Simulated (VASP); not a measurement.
# Al16O23 (a cell with a defect) in VASP: electric field gradients with HSE06

Aim: the electric field gradients of Al16O23 (a cell with a defect) with HSE06.

Program: VASP 6.6.1. These are calculated values, not measurements. Logs are shortened: lines on timing, memory, paths and dates and some standing lists are left out, and cuts for length are marked.

### Step 1. The cell of the first run

The cell holds a defect, 39 atoms: a = 5.181 Å, b = 10.361 Å, c = 10.361 Å, α = 55.29°, β = 55.29°, γ = 55.29°.

### Step 2. Electric field gradients, HSE06, collinear spin

POSCAR reads:

```
Al16O23
1.0
    2.4039417622      1.3879164235      4.3742070937
   -4.8078835245      2.7758328471      8.7484141875
    0.0000000000     -5.5516656942      8.7484141875
Al O
16 23
Direct
    0.6561777147      0.3320742976      0.3225522897
    0.8052512614      0.4341823039      0.4853872168
    0.1495134257      0.0752003110      0.0720235307
    0.3518579918      0.1773291429      0.1736825602
    0.6562442058      0.3201229566      0.8206686296
    0.8555213937      0.4267756625      0.9222965187
    0.1498653754      0.0766521387      0.5738298666
    0.3580030493      0.1776219655      0.6754302762
    0.6437141064      0.8245099419      0.3233433851
    0.8461355703      0.9329677506      0.4217380991
    0.1425146865      0.5644549669      0.0836296426
    0.3474168745      0.6777767679      0.1718202912
    0.6507184117      0.8242868397      0.8224450083
    0.8582967175      0.9206711161      0.9267787899
    0.1541971819      0.5793229983      0.5625801235
    0.3508342283      0.6720330061      0.6748123290
    0.4438134711      0.0305455384      0.3738523223
    0.9409976358      0.1279201507      0.2765780165
    0.0606768377      0.3714375472      0.2136206871
    0.7542873321      0.2208006210      0.0248154803
    0.2567502503      0.2767816691      0.4754144382
    0.5555482929      0.4711031195      0.1219980448
    0.4511540620      0.0258413854      0.8744153143
    0.9633143776      0.1126999498      0.7836799219
    0.0832134738      0.3742921435      0.7226061713
    0.7504775026      0.2271297673      0.5314742821
    0.2529909541      0.2747003832      0.9713335895
    0.4237907945      0.5327085300      0.3665213047
    0.9315108929      0.6236282660      0.2821863642
    0.0523291251      0.8776492108      0.2189463786
    0.7520019755      0.7210031827      0.0272432435
    0.2366252933      0.7920230752      0.4657832664
    0.5564824066      0.9710879518      0.1243834803
    0.4455527996      0.5285528142      0.8730856352
    0.9460239888      0.6260199170      0.7766834859
    0.0607802424      0.8741323131      0.7199964347
    0.7454929879      0.7221641250      0.5263963184
    0.2521617836      0.7758191788      0.9730209136
    0.5622605682      0.9711160437      0.6234881770
```

INCAR.step1 reads:

```
PREC = Accurate
ENCUT = 520
ISMEAR = -1
SIGMA = 0.01
LREAL = F
LASPH = T
NELM = 200
ALGO = Normal
ISIF = 2
LWAVE = T
LCHARG = F
ISPIN = 2
MAGMOM = 0 0.03 0 0 0.06 0 0 0 0 0 0 0 0 0 0.04 0 0 0 0 0 0.01 0 0 0.04 0.04 0 0.01 0.04 0.01 0 0 0.05 0 0.01 0.01 0 0 0 0
LORBIT = 11
NUPDOWN = 1.0
GGA = PE
EDIFF = 1E-5
NELECT = 187.0
NBANDS = 122
GGA_COMPAT = F
```

INCAR.step2 reads:

```
PREC = Accurate
ENCUT = 520
EDIFF = 1E-8
ISMEAR = -1
SIGMA = 0.01
LREAL = F
LASPH = T
NELM = 200
ALGO = Normal
ISIF = 2
LWAVE = F
LCHARG = F
ISPIN = 2
MAGMOM = 0 0.03 0 0 0.06 0 0 0 0 0 0 0 0 0 0.04 0 0 0 0 0 0.01 0 0 0.04 0.04 0 0.01 0.04 0.01 0 0 0.05 0 0.01 0.01 0 0 0 0
LORBIT = 11
NUPDOWN = 1.0
GGA = PE
LHFCALC = T
HFSCREEN = 0.2079
PRECFOCK = Fast
LEFG = T
ISTART = 1
NELECT = 187.0
NBANDS = 122
GGA_COMPAT = F
```

KPOINTS reads:

```
Automatic mesh
0
Gamma
  1 1 1
  0.25 0.25 0.25
```

Potentials or basis: VASP PAW PBE potentials, release 64 (Al, O).

Launch:

```bash
$ cat potpaw_PBE.64/Al/POTCAR potpaw_PBE.64/O/POTCAR > POTCAR
$ cp INCAR.step1 INCAR
$ mpirun -np 1 vasp_std > vasp.out
$ cp INCAR.step2 INCAR
$ mpirun -np 1 vasp_std > vasp.out
```

OUTCAR:

```text
PREC = Accurate
   ENCUT = 520
   EDIFF = 1E-8
   ISMEAR = -1
   LREAL = F
   LASPH = T
   NELM = 200
   ISIF = 2
   ISPIN = 2
   LORBIT = 11
   NUPDOWN = 1.0
   GGA = PE
   LHFCALC = T
   HFSCREEN = 0.2079
   PRECFOCK = Fast
   ISTART = 1
   NELECT = 187.0

 ion  position               nearest neighbor table
   1  0.656  0.332  0.323-  28 1.89  19 1.89  22 1.91  18 1.92  21 1.92  26 2.01  12 2.79   4 2.80
                             8 2.83   2 3.00  10 3.29   6 3.30  11 3.36
   2  0.805  0.434  0.485-  21 1.93  29 1.98  26 2.07  28 2.35  15 2.61  19 2.64   5 2.71   7 2.87
                             1 3.00  16 3.02   9 3.14  11 3.20   8 3.31
   3  0.150  0.075  0.072-  20 1.87  30 1.87  23 1.88  27 1.95  33 1.99  18 2.00   4 2.67  10 2.80
                             6 2.82  14 2.84   8 3.23  12 3.26   4 3.26
   4  0.352  0.177  0.174-  19 1.81  20 1.88  17 1.88  27 1.98  18 1.99  33 2.00   3 2.67   1 2.80
                             9 2.82   5 2.83  11 3.17   3 3.26   7 3.28
   5  0.656  0.320  0.821-  27 1.90  24 1.91  20 1.99  34 2.03  25 2.11   6 2.69   2 2.71   8 2.80
                            16 2.82   4 2.83  14 3.26   6 3.27
   6  0.856  0.427  0.922-  35 1.87  22 1.87  27 1.89  25 1.93  34 1.99  20 2.00   5 2.69   3 2.82
                            11 2.86  15 2.88  13 3.25   5 3.27   1 3.30
   7  0.150  0.077  0.574-  26 1.87  17 1.88  36 1.90  21 1.98  24 1.98  39 1.99   8 2.68  10 2.79
                            14 2.83   2 2.87   8 3.24   4 3.28  16 3.32
   8  0.358  0.178  0.675-  25 1.86  26 1.87  23 1.88  21 1.96  24 2.00  39 2.02   7 2.68   5 2.80
                            13 2.83   1 2.83   3 3.23   7 3.24  15 3.27   2 3.31
   9  0.644  0.825  0.323-  32 1.85  33 1.86  29 1.87  37 1.98  30 2.00  17 2.01  10 2.70  16 2.82
                            12 2.82   4 2.82   2 3.14  14 3.24  10 3.26
  10  0.846  0.933  0.422-  32 1.83  18 1.85  39 1.86  17 1.95  30 2.00  37 2.04   9 2.70   7 2.79
                             3 2.80  15 2.83   9 3.26  13 3.27   1 3.29
  11  0.143  0.564  0.084-  19 1.80  31 1.90  34 1.93  22 1.96  29 1.98  38 2.06  12 2.66  14 2.85
                             6 2.86   4 3.17   2 3.20  12 3.26  16 3.34   1 3.36
  12  0.347  0.678  0.172-  28 1.81  30 1.89  31 1.89  38 1.93  22 2.00  29 2.03  11 2.66   1 2.79
                            13 2.80   9 2.82  15 3.21  11 3.26   3 3.26
  13  0.651  0.824  0.822-  39 1.87  35 1.87  38 1.89  23 1.98  36 1.99  31 1.99  14 2.66  12 2.80
                            16 2.81   8 2.83  14 3.24   6 3.25  10 3.27
  14  0.858  0.921  0.927-  24 1.85  38 1.86  33 1.88  31 1.96  23 1.99  36 1.99  13 2.66   7 2.83
                             3 2.84  11 2.85   9 3.24  13 3.24   5 3.26
  15  0.154  0.579  0.563-  28 1.85  37 1.88  25 1.89  32 2.03  35 2.05   2 2.61  16 2.65  10 2.83
                             6 2.88  12 3.21   8 3.27  16 3.29
  16  0.351  0.672  0.675-  34 1.87  37 1.88  36 1.90  35 1.95  32 2.04  15 2.65  13 2.81   9 2.82
                             5 2.82   2 3.02  15 3.29   7 3.32  11 3.34
  17  0.444  0.031  0.374-   7 1.88   4 1.88  10 1.95   9 2.01
  18  0.941  0.128  0.277-  10 1.85   1 1.92   4 1.99   3 2.00
  19  0.061  0.371  0.214-  11 1.80   4 1.81   1 1.89   2 2.64
  20  0.754  0.221  0.025-   3 1.87   4 1.88   5 1.99   6 2.00
  21  0.257  0.277  0.475-   1 1.92   2 1.93   8 1.96   7 1.98
  22  0.556  0.471  0.122-   6 1.87   1 1.91  11 1.96  12 2.00
[... 15 lines left out ...]
  38  0.252  0.776  0.973-  14 1.86  13 1.89  12 1.93  11 2.06
  39  0.562  0.971  0.623-  10 1.86  13 1.87   7 1.99   8 2.02

  LATTYP: Found a base centered monoclinic cell.
 ALAT       =    14.1357249094
 B/A-ratio  =     0.6802457681
 C/A-ratio  =     0.3664920514
 COS(beta)  =    -0.1016821369

  Lattice vectors:

 A1 = (   7.2118252867,  -1.3879164236,  -4.3742070938)
 A2 = (   2.4039417622,   6.9395821177,  -4.3742070938)
 A3 = (   2.4039417622,   1.3879164235,   4.3742070937)

Analysis of symmetry for initial positions (statically):
=====================================================================
 Subroutine PRICEL returns:
 Original cell was already a primitive cell.

 Routine SETGRP: Setting up the symmetry group for a
 base centered monoclinic supercell.

 Subroutine GETGRP returns: Found  1 space group operations
 (whereof  1 operations were pure point group operations)
 out of a pool of  4 trial point group operations.

The static configuration has the point symmetry C_1 .

Analysis of symmetry for dynamics (positions and initial velocities):
=====================================================================
 Subroutine PRICEL returns:
[... 235 lines left out ...]

 spin component 1

 k-point     1 :       0.2500    0.2500    0.2500
  band No.  band energies     occupation
      1     -16.0651      1.00000
      2     -15.1074      1.00000
      3     -15.0536      1.00000
      4     -15.0079      1.00000
      5     -14.9003      1.00000
      6     -14.7880      1.00000
[... 97 lines left out ...]
    104      16.0024      0.00000
    105      16.1827      0.00000
 Fermi energy:         7.1437997625

 spin component 2

 k-point     1 :       0.2500    0.2500    0.2500
  band No.  band energies     occupation
      1     -16.0484      1.00000
      2     -15.0973      1.00000
      3     -15.0394      1.00000
      4     -14.9886      1.00000
      5     -14.8742      1.00000
      6     -14.7600      1.00000
[... 97 lines left out ...]
    104      16.0963      0.00000
    105      16.2390      0.00000
 [bands above 105 left out]

------------------------ aborting loop because EDIFF is reached ----------------------------------------

  FORCE on cell =-STRESS in cart. coord.  units (eV):
  Direction    XX          YY          ZZ          XY          YZ          ZX
  --------------------------------------------------------------------------------------
  -------------------------------------------------------------------------------------
  Total        0.5649101     -6.7042433      0.4173213     -3.4395057     -1.9987859      3.0178080
  in kB        2.5839975    -30.6663796      1.9089007    -15.7328996     -9.1427958     13.8039809
  external PRESSURE =      -8.7244938 kB  Pullay stress =       0.0000000 kB

 VOLUME and BASIS-vectors are now :
 -----------------------------------------------------------------------------
  energy-cutoff  :      520.00
  volume of cell :      350.27
      direct lattice vectors                 reciprocal lattice vectors
     2.403941762  1.387916424  4.374207094     0.207991728  0.120084080  0.076204287
    -4.807883525  2.775832847  8.748414187    -0.103995864  0.060042040  0.038102144
     0.000000000 -5.551665694  8.748414187    -0.000000000 -0.120084080  0.038102144

 POSITION                                       TOTAL-FORCE (eV/Angst)
 -----------------------------------------------------------------------------------
     -0.01916      0.04180      8.59720        -0.033915      0.029595      0.060066
     -0.15172     -0.37187     11.56711         0.101018      0.031184     -0.035826
     -0.00213      0.01641      1.94198        -0.013094      0.015001      0.036287
     -0.00673      0.01636      4.60990        -0.057118      0.006771     -0.020955
      0.03846     -2.75666     12.85067         0.111921     -0.162147      0.099791
      0.00474     -2.74823     15.54447         0.010613      0.013315     -0.038955
[... 31 lines left out ...]
     -3.12387     -2.89836     16.40259         0.011217     -0.029362      0.038892
     -3.31737      0.01463     16.40970        -0.033804     -0.005193      0.000716
 -----------------------------------------------------------------------------------
    total drift:                                0.000046      0.000020      0.000405

  FREE ENERGIE OF THE ION-ELECTRON SYSTEM (eV)
  ---------------------------------------------------
  free  energy   TOTEN  =      -335.0099701667 eV

  energy  without entropy=     -335.0099701666  energy(sigma->0) =     -335.00997017

 Electric field gradients (V/A^2)
---------------------------------------------------------------------
 ion       V_xx      V_yy      V_zz      V_xy      V_xz      V_yz
---------------------------------------------------------------------
   1      -4.333     0.850     3.483    -4.777     3.900    -5.653
   2     -27.877    -4.452    32.329    -8.446    -8.274    10.150
   3      -2.681    -2.440     5.122     1.589     0.103    -3.419
   4     -12.104     3.293     8.810     0.028     6.048     1.234
   5       7.845   -21.323    13.478     5.924     0.372    15.777
   6      -2.547    -4.598     7.146    -3.898     3.229     4.534
[... 31 lines left out ...]
  38      -8.491    11.870    -3.378    -3.378    33.041    16.610
  39       2.874    -4.117     1.243    -4.822    -0.712   -35.750
---------------------------------------------------------------------

 Electric field gradients after diagonalization (V/A^2)
 (convention: |V_zz| > |V_xx| > |V_yy|)
----------------------------------------------------------------------
 ion       V_xx      V_yy      V_zz     asymmetry (V_yy - V_xx)/ V_zz
----------------------------------------------------------------------
   1      -7.209    -3.238    10.447       0.380
   2     -30.992    -5.562    36.555       0.696
   3      -4.838    -1.625     6.463       0.497
   4      10.630     3.102   -13.732       0.548
   5      20.094     8.126   -28.220       0.424
   6       9.013     0.454    -9.466       0.904
[... 31 lines left out ...]
  38      32.614    10.026   -42.641       0.530
  39      34.654     3.032   -37.687       0.839
----------------------------------------------------------------------

           NMR quadrupolar parameters

 Cq : quadrupolar parameter    Cq=e*Q*V_zz/h
 eta: asymmetry parameters     (V_yy - V_xx)/ V_zz
 Q  : nuclear electric quadrupole moment in mb (millibarn)
----------------------------------------------------------------------
 ion       Cq(MHz)       eta       Q (mb)
----------------------------------------------------------------------
   1       0.025       0.380       1.000
   2       0.088       0.696       1.000
   3       0.016       0.497       1.000
   4      -0.033       0.548       1.000
   5      -0.068       0.424       1.000
   6      -0.023       0.904       1.000
[... 31 lines left out ...]
  38      -0.103       0.530       1.000
  39      -0.091       0.839       1.000
----------------------------------------------------------------------

 total charge

# of ion       s       p       d       tot
------------------------------------------
    1        0.342   0.396   0.000   0.738
    2        0.409   0.350   0.000   0.759
    3        0.347   0.401   0.000   0.747
    4        0.351   0.408   0.000   0.758
    5        0.413   0.379   0.000   0.792
    6        0.345   0.398   0.000   0.743
[... 31 lines left out ...]
   38        1.554   3.655   0.000   5.209
   39        1.553   3.656   0.000   5.209
--------------------------------------------------
tot         41.478  90.231   0.000 131.708

 magnetization (x)

# of ion       s       p       d       tot
------------------------------------------
    1        0.001   0.001   0.000   0.003
    2        0.001   0.048   0.000   0.049
    3        0.000   0.000   0.000   0.000
    4        0.000  -0.000   0.000   0.000
    5        0.079   0.042   0.000   0.121
    6        0.000   0.000   0.000   0.000
[... 31 lines left out ...]
   38        0.000   0.001   0.000   0.001
   39        0.000  -0.000   0.000   0.000
--------------------------------------------------
tot          0.178   0.290   0.000   0.469
```

Run time: 20 min. Hardware: 1 thread of Intel Xeon 6975P-C (Granite Rapids), shared host; peak memory 0.95 GiB.

What came out:

| Property | Result |
| --- | --- |
| Free energy | -335.0100 eV |
| Largest force | 0.221 eV/Å |
| Net moment | 1.00 μB per cell |
| Site moments | Al +0.00, +0.05, +0.12, -0.00, +0.09 (each value once); O +0.00, +0.01, +0.03, +0.04, -0.00 (each value once) μB |
| Largest electric field gradient by atom | Al +10.4, +36.6, +6.5, -13.7, -28.2, -9.5, +5.4, -4.8, +8.2, +10.2, -11.4, -20.3, +7.2, +7.6, -20.7, +7.5; O -43.6, -42.0, -47.3, -42.4, -32.7, -39.0, -39.8, -39.9, -44.7, -27.7, -46.2, -49.2, -44.9, -41.7, -43.0, -44.0, -41.3, -41.1, -42.8, -42.6, -37.7 (each value once) V/Å² |
| Valence electrons inside the program's atomic spheres | Al 0.74, 0.76, 0.75, 0.79 (each value once); O 5.21, 5.23, 5.19, 5.20, 5.18 (each value once) |

Forces on the atoms (eV/Å):
```
Al  -0.034  0.030  0.060
Al   0.101  0.031 -0.036
Al  -0.013  0.015  0.036
Al  -0.057  0.007 -0.021
Al   0.112 -0.162  0.100
Al   0.011  0.013 -0.039
Al  -0.016  0.006  0.043
Al  -0.007  0.019 -0.017
Al  -0.005 -0.020  0.002
Al   0.012  0.002  0.017
Al   0.033 -0.043  0.009
Al   0.032 -0.052 -0.014
Al   0.012  0.018  0.020
Al  -0.002  0.026 -0.009
Al  -0.060  0.032 -0.058
Al  -0.126 -0.009  0.058
O    0.053  0.005  0.016
O    0.043  0.022 -0.017
O    0.037  0.069 -0.114
O   -0.011  0.040 -0.008
O    0.021 -0.103  0.049
O   -0.052  0.030 -0.008
O    0.036  0.001 -0.005
O    0.058  0.019 -0.025
O   -0.012 -0.039  0.008
O    0.009 -0.020  0.002
O    0.027 -0.054 -0.006
O   -0.050  0.059 -0.146
O   -0.010  0.047  0.064
O   -0.022 -0.015 -0.005
O   -0.032  0.044 -0.004
O   -0.057  0.024 -0.014
O   -0.030 -0.007  0.003
O    0.044  0.002 -0.006
O   -0.008  0.023  0.048
O   -0.028 -0.053 -0.005
O    0.014  0.029 -0.018
O    0.011 -0.029  0.039
O   -0.034 -0.005  0.001
```

Electric field gradients, principal values (V/Å²):
| atom | least | middle | greatest (by size) |
| --- | --- | --- | --- |
| 1 Al | -3.238 | -7.209 | 10.447 |
| 2 Al | -5.562 | -30.992 | 36.555 |
| 3 Al | -1.625 | -4.838 | 6.463 |
| 4 Al | 3.102 | 10.630 | -13.732 |
| 5 Al | 8.126 | 20.094 | -28.220 |
| 6 Al | 0.454 | 9.013 | -9.466 |
| 7 Al | -1.220 | -4.179 | 5.399 |
| 8 Al | 0.232 | 4.541 | -4.773 |
| 9 Al | -3.090 | -5.145 | 8.235 |
| 10 Al | -1.076 | -9.108 | 10.184 |
| 11 Al | 1.563 | 9.870 | -11.434 |
| 12 Al | 6.918 | 13.426 | -20.344 |
| 13 Al | -2.197 | -5.014 | 7.212 |
| 14 Al | -1.068 | -6.560 | 7.628 |
| 15 Al | 6.810 | 13.930 | -20.740 |
| 16 Al | -0.107 | -7.398 | 7.505 |
| 17 O | 8.859 | 34.698 | -43.557 |
| 18 O | 11.763 | 30.191 | -41.953 |
| 19 O | 12.404 | 34.889 | -47.293 |
| 20 O | 11.262 | 31.104 | -42.366 |
| 21 O | 2.558 | 30.133 | -32.692 |
| 22 O | 11.488 | 27.494 | -38.981 |
| 23 O | 10.324 | 29.499 | -39.823 |
| 24 O | 8.167 | 31.754 | -39.921 |
| 25 O | 11.282 | 33.377 | -44.659 |
| 26 O | 4.940 | 22.735 | -27.675 |
| 27 O | 12.395 | 32.292 | -44.687 |
| 28 O | 11.913 | 34.299 | -46.212 |
| 29 O | 19.370 | 29.835 | -49.205 |
| 30 O | 11.904 | 33.033 | -44.937 |
| 31 O | 8.836 | 32.848 | -41.684 |
| 32 O | 6.578 | 36.376 | -42.954 |
| 33 O | 11.813 | 30.210 | -42.023 |
| 34 O | 6.544 | 37.413 | -43.957 |
| 35 O | 18.059 | 23.192 | -41.251 |
| 36 O | 9.777 | 31.324 | -41.101 |
| 37 O | 9.997 | 32.818 | -42.815 |
| 38 O | 10.026 | 32.614 | -42.641 |
| 39 O | 3.032 | 34.654 | -37.687 |

Caveat: the k points lie up to 1.22 Å⁻¹ apart; the cell carries a net charge on a neutralising background, which shifts energy and pressure; the cell is charged against a uniform background, so pressure and absolute levels hang on convention; without QUAD_EFG the Cq values of the log hold for a quadrupole moment of 1 mb, not for the nuclei; the PAW data sets were made with another functional, which shifts forces and pressure a little; the total moment is fixed, so each spin has its own Fermi level.
